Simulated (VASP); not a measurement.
# AlRh: equation of state with LDA

AlRh:

```
CELL_PARAMETERS angstrom
2.95154 0.00000 0.00000
0.00000 2.95154 0.00000
0.00000 0.00000 2.95154
ATOMIC_POSITIONS crystal
Rh 0.50000 0.50000 0.50000
Al 0.00000 0.00000 0.00000
```

The cell comes from a database or a generator and needn't be the stable form of this composition.

```yaml
Program: VASP 6.6.1
Task: equation of state
Functional: LDA
Potentials_or_basis: VASP PAW LDA potentials, release 64 (Rh_pv, Al)
Cutoff: 520 eV
k_mesh: 8 × 8 × 8
Occupations: fermi-dirac, width 0.05 eV
Spin: no spin polarisation
```

```json
{
  "Equilibrium volume": "12.87 Å³/atom",
  "Bulk modulus": "224 GPa",
  "Pressure derivative of the bulk modulus": "4.5 (rough: it moves with the points fitted)"
}
```

Energy against volume, from the lowest point:
| volume (Å³/atom) | energy (meV/atom) |
| --- | --- |
| 12.342 | 16.32 |
| 12.599 | 4.12 |
| 12.856 | 0.00 |
| 13.113 | 3.09 |
| 13.371 | 12.66 |

All runs of the series together: 23 s on 1 thread of Intel(R) Xeon(R) Platinum 8488C (Sapphire Rapids), with other jobs on the host.
